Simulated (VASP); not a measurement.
# YScO2 (Cm) in VASP: a series of runs, part 2 of 2

VASP 6.6.1.

## Step 3: Single point, PBEsol

File INCAR:

```
  PREC = Accurate
  ENCUT = 600
  EDIFF = 1E-6
  ISMEAR = -1
  SIGMA = 0.1
  LREAL = False
  LASPH = True
  NELM = 120
  ALGO = Normal
  ISIF = 2
  LWAVE = False
  LCHARG = False
  GGA = PS
  NBANDS = 25
  GGA_COMPAT = False
```

File KPOINTS:

```
Automatic mesh
0
Gamma
  4 4 4
```

File POSCAR:

```
YScO2
1.0
    1.7932740000      1.0353470000      6.1318140000
   -1.7932740000      1.0353470000      6.1318140000
    0.0000000000     -2.0706940000      6.1318140000
Y Sc O
1 1 2
Direct
    0.5000000000      0.5000000000      0.5000000000
    0.0000000000      0.0000000000      0.0000000000
    0.1019301687      0.1019301687      0.1260766626
    0.8900210000      0.8900210000      0.8900210000
```

Potentials or basis: VASP PAW PBE potentials, release 64 (Y_sv, Sc_sv, O).

Started as:

```sh
> cat potpaw_PBE.64/Y_sv/POTCAR potpaw_PBE.64/Sc_sv/POTCAR potpaw_PBE.64/O/POTCAR > POTCAR
> mpirun -np 1 vasp_std > vasp.out
```

OUTCAR:

```text
PREC = Accurate
   ENCUT = 600
   EDIFF = 1E-6
   ISMEAR = -1
   LREAL = False
   LASPH = True
   NELM = 120
   ISIF = 2
   GGA = PS

 ion  position               nearest neighbor table
   1  0.500  0.500  0.500-   3 2.30   3 2.30   4 2.32   4 2.32   4 2.32   3 2.36   2 3.70   2 3.70
                             2 3.70   2 3.70   2 3.70   2 3.70
   2  0.000  0.000  0.000-   4 2.02   3 2.02   1 3.70   1 3.70   1 3.70   1 3.70   1 3.70   1 3.70

   3  0.102  0.102  0.126-   2 2.02   1 2.30   1 2.30   1 2.36
   4  0.890  0.890  0.890-   2 2.02   1 2.32   1 2.32   1 2.32

  LATTYP: Found a trigonal (rhomboedric) cell.
 ALAT       =     6.4720103507
 COS(alpha) =     0.8464517423

  Lattice vectors:

 A1 = (   1.7932740000,   1.0353470000,   6.1318140000)
 A2 = (  -1.7932740000,   1.0353470000,   6.1318140000)
 A3 = (   0.0000000000,  -2.0706940000,   6.1318140000)

Analysis of symmetry for initial positions (statically):
=====================================================================
 Subroutine PRICEL returns:
 Original cell was already a primitive cell.

 Routine SETGRP: Setting up the symmetry group for a
 trigonal (rhombohedral) supercell.

 Subroutine GETGRP returns: Found  2 space group operations
 (whereof  2 operations were pure point group operations)
 out of a pool of 12 trial point group operations.

The static configuration has the point symmetry C_1h.

Analysis of symmetry for dynamics (positions and initial velocities):
=====================================================================
 Subroutine PRICEL returns:
 Original cell was already a primitive cell.

 Routine SETGRP: Setting up the symmetry group for a
 trigonal (rhombohedral) supercell.

 Subroutine GETGRP returns: Found  2 space group operations
 (whereof  2 operations were pure point group operations)
 out of a pool of 12 trial point group operations.

[... 119 lines left out ...]
   EFERMI_NEDOS =   21; number of points for ismear=-14 and -15
   IALGO  =     38    algorithm
   IMIX   =      4    mixing-type and parameters
     AMIX     =   0.40;   BMIX     =  1.00
     AMIX_MAG =   1.60;   BMIX_MAG =  1.00
  volume/ion in A,a.u.               =      17.08       115.24
  Fermi-wavevector in a.u.,A,eV,Ry     =   1.297409  2.451747 22.902276  1.683270
  Thomas-Fermi vector in A             =   2.428803
   LORBIT       =      0    0 simple, 1 ext, 2 COOP (PROOUT), +10 PAW based schemes
   GGA     = PS    functional components
   LHFCALC =     F    Hartree Fock is set to
   AEXX    =    0.0000 exact exchange contribution
   IVDW    =     0    specifies the selected vdW correction
   LEPSILON=     F    determine dielectric tensor
   LRPA    =     F    only Hartree local field effects (RPA)
 non-spin polarized calculation
  energy-cutoff  :      600.00
  volume of cell :       68.31
 maximum number of plane-waves:      2294
 NGX is ok and might be reduce to    54
   NGX = 25   NGY = 25   NGZ = 25

 number of electron      34.0000003 magnetization

 Free energy of the ion-electron system (eV)
  ---------------------------------------------------
  ext. energy  EPLUGINS =         0.00000000
  ---------------------------------------------------
  free energy    TOTEN  =       -35.72551750 eV

  energy without entropy =      -35.65966248  energy(sigma->0) =      -35.69258999

 E-fermi :   4.1192     XC(G=0): -10.1977

 val. band max:        3.9286543345   @ k =   0.5000   0.2500   0.0000
 cond. band min:       4.1262694251   @ k =   0.2500  -0.2500   0.5000
 fundamental gap:      0.1976150906
 Fermi energy:         4.1192317898

 k-point     1 :       0.0000    0.0000    0.0000
  band No.  band energies     occupation
      1     -45.6295      2.00000
      2     -38.6430      2.00000
      3     -24.4530      2.00000
      4     -24.3368      2.00000
      5     -24.3358      2.00000
      6     -19.0582      2.00000
[... 661 lines left out ...]
     24       7.1060      0.00000
     25       8.6671      0.00000

------------------------ aborting loop because EDIFF is reached ----------------------------------------

  FORCE on cell =-STRESS in cart. coord.  units (eV):
  Direction    XX          YY          ZZ          XY          YZ          ZX
  --------------------------------------------------------------------------------------
  -------------------------------------------------------------------------------------
  Total       -1.5974613     -1.7593575     -2.5003983      0.0000000     -0.2373295      0.0000000
  in kB      -37.4686573    -41.2659536    -58.6471593      0.0000000     -5.5665939      0.0000000
  external PRESSURE =     -45.7939234 kB  Pullay stress =       0.0000000 kB

 VOLUME and BASIS-vectors are now :
 -----------------------------------------------------------------------------
  energy-cutoff  :      600.00
  volume of cell :       68.31
      direct lattice vectors                 reciprocal lattice vectors
     1.793274000  1.035347000  6.131814000     0.278819634  0.160976626  0.054361292
    -1.793274000  1.035347000  6.131814000    -0.278819634  0.160976626  0.054361292
     0.000000000 -2.070694000  6.131814000     0.000000000 -0.321953252  0.054361292

 POSITION                                       TOTAL-FORCE (eV/Angst)
 -----------------------------------------------------------------------------------
      0.00000      0.00000      9.19772         0.000000     -0.115442      0.014189
      0.00000      0.00000      0.00000         0.000000     -0.055289      0.000125
      0.00000     -0.05000      2.02311         0.000000      0.268965      0.093701
      0.00000      0.00000     16.37233         0.000000     -0.098234     -0.108014
 -----------------------------------------------------------------------------------
    total drift:                                0.000000     -0.000063     -0.000114

  FREE ENERGIE OF THE ION-ELECTRON SYSTEM (eV)
  ---------------------------------------------------
  free  energy   TOTEN  =       -35.7255175026 eV

  energy  without entropy=      -35.6596624835  energy(sigma->0) =      -35.69258999
```

stdout:

```text
POSCAR found type information on POSCAR Y ScO
 POSCAR found :  3 types and       4 ions
 scaLAPACK will be used
 -----------------------------------------------------------------------------
|                                                                             |
|                                                                             |
|     You enforced a specific xc type in the INCAR file but a different       |
|     I HOPE YOU KNOW WHAT YOU ARE DOING!                                     |
|                                                                             |
 -----------------------------------------------------------------------------

 LDA part: xc-table for (Slater+PW92), standard interpolation
 POSCAR, INCAR and KPOINTS ok, starting setup
 FFT: planning ... GRIDC
 FFT: planning ... GRID_SOFT
 FFT: planning ... GRID
 WAVECAR not read
 entering main loop
```

Wall time 3.5 min (1 thread of Intel Xeon 8481C, shared host); peak memory 0.45 GiB.

Results:

| Item | Value |
| --- | --- |
| Free energy | -35.7255 eV |
| Pressure | -4.6 GPa |
| Largest force | 0.285 eV/Å |
| Band gap on the k mesh | 0.01 eV |

Forces on the atoms (eV/Å):
```
Y    0.000 -0.115  0.014
Sc   0.000 -0.055  0.000
O    0.000  0.269  0.094
O    0.000 -0.098 -0.108
```

Caveat: the k points lie up to 0.51 Å⁻¹ apart; the PAW data sets were made with another functional, which shifts forces and pressure a little. A k mesh can miss the band edges.

The gap in the log of VASP goes by the Fermi energy; the results here count the filled bands.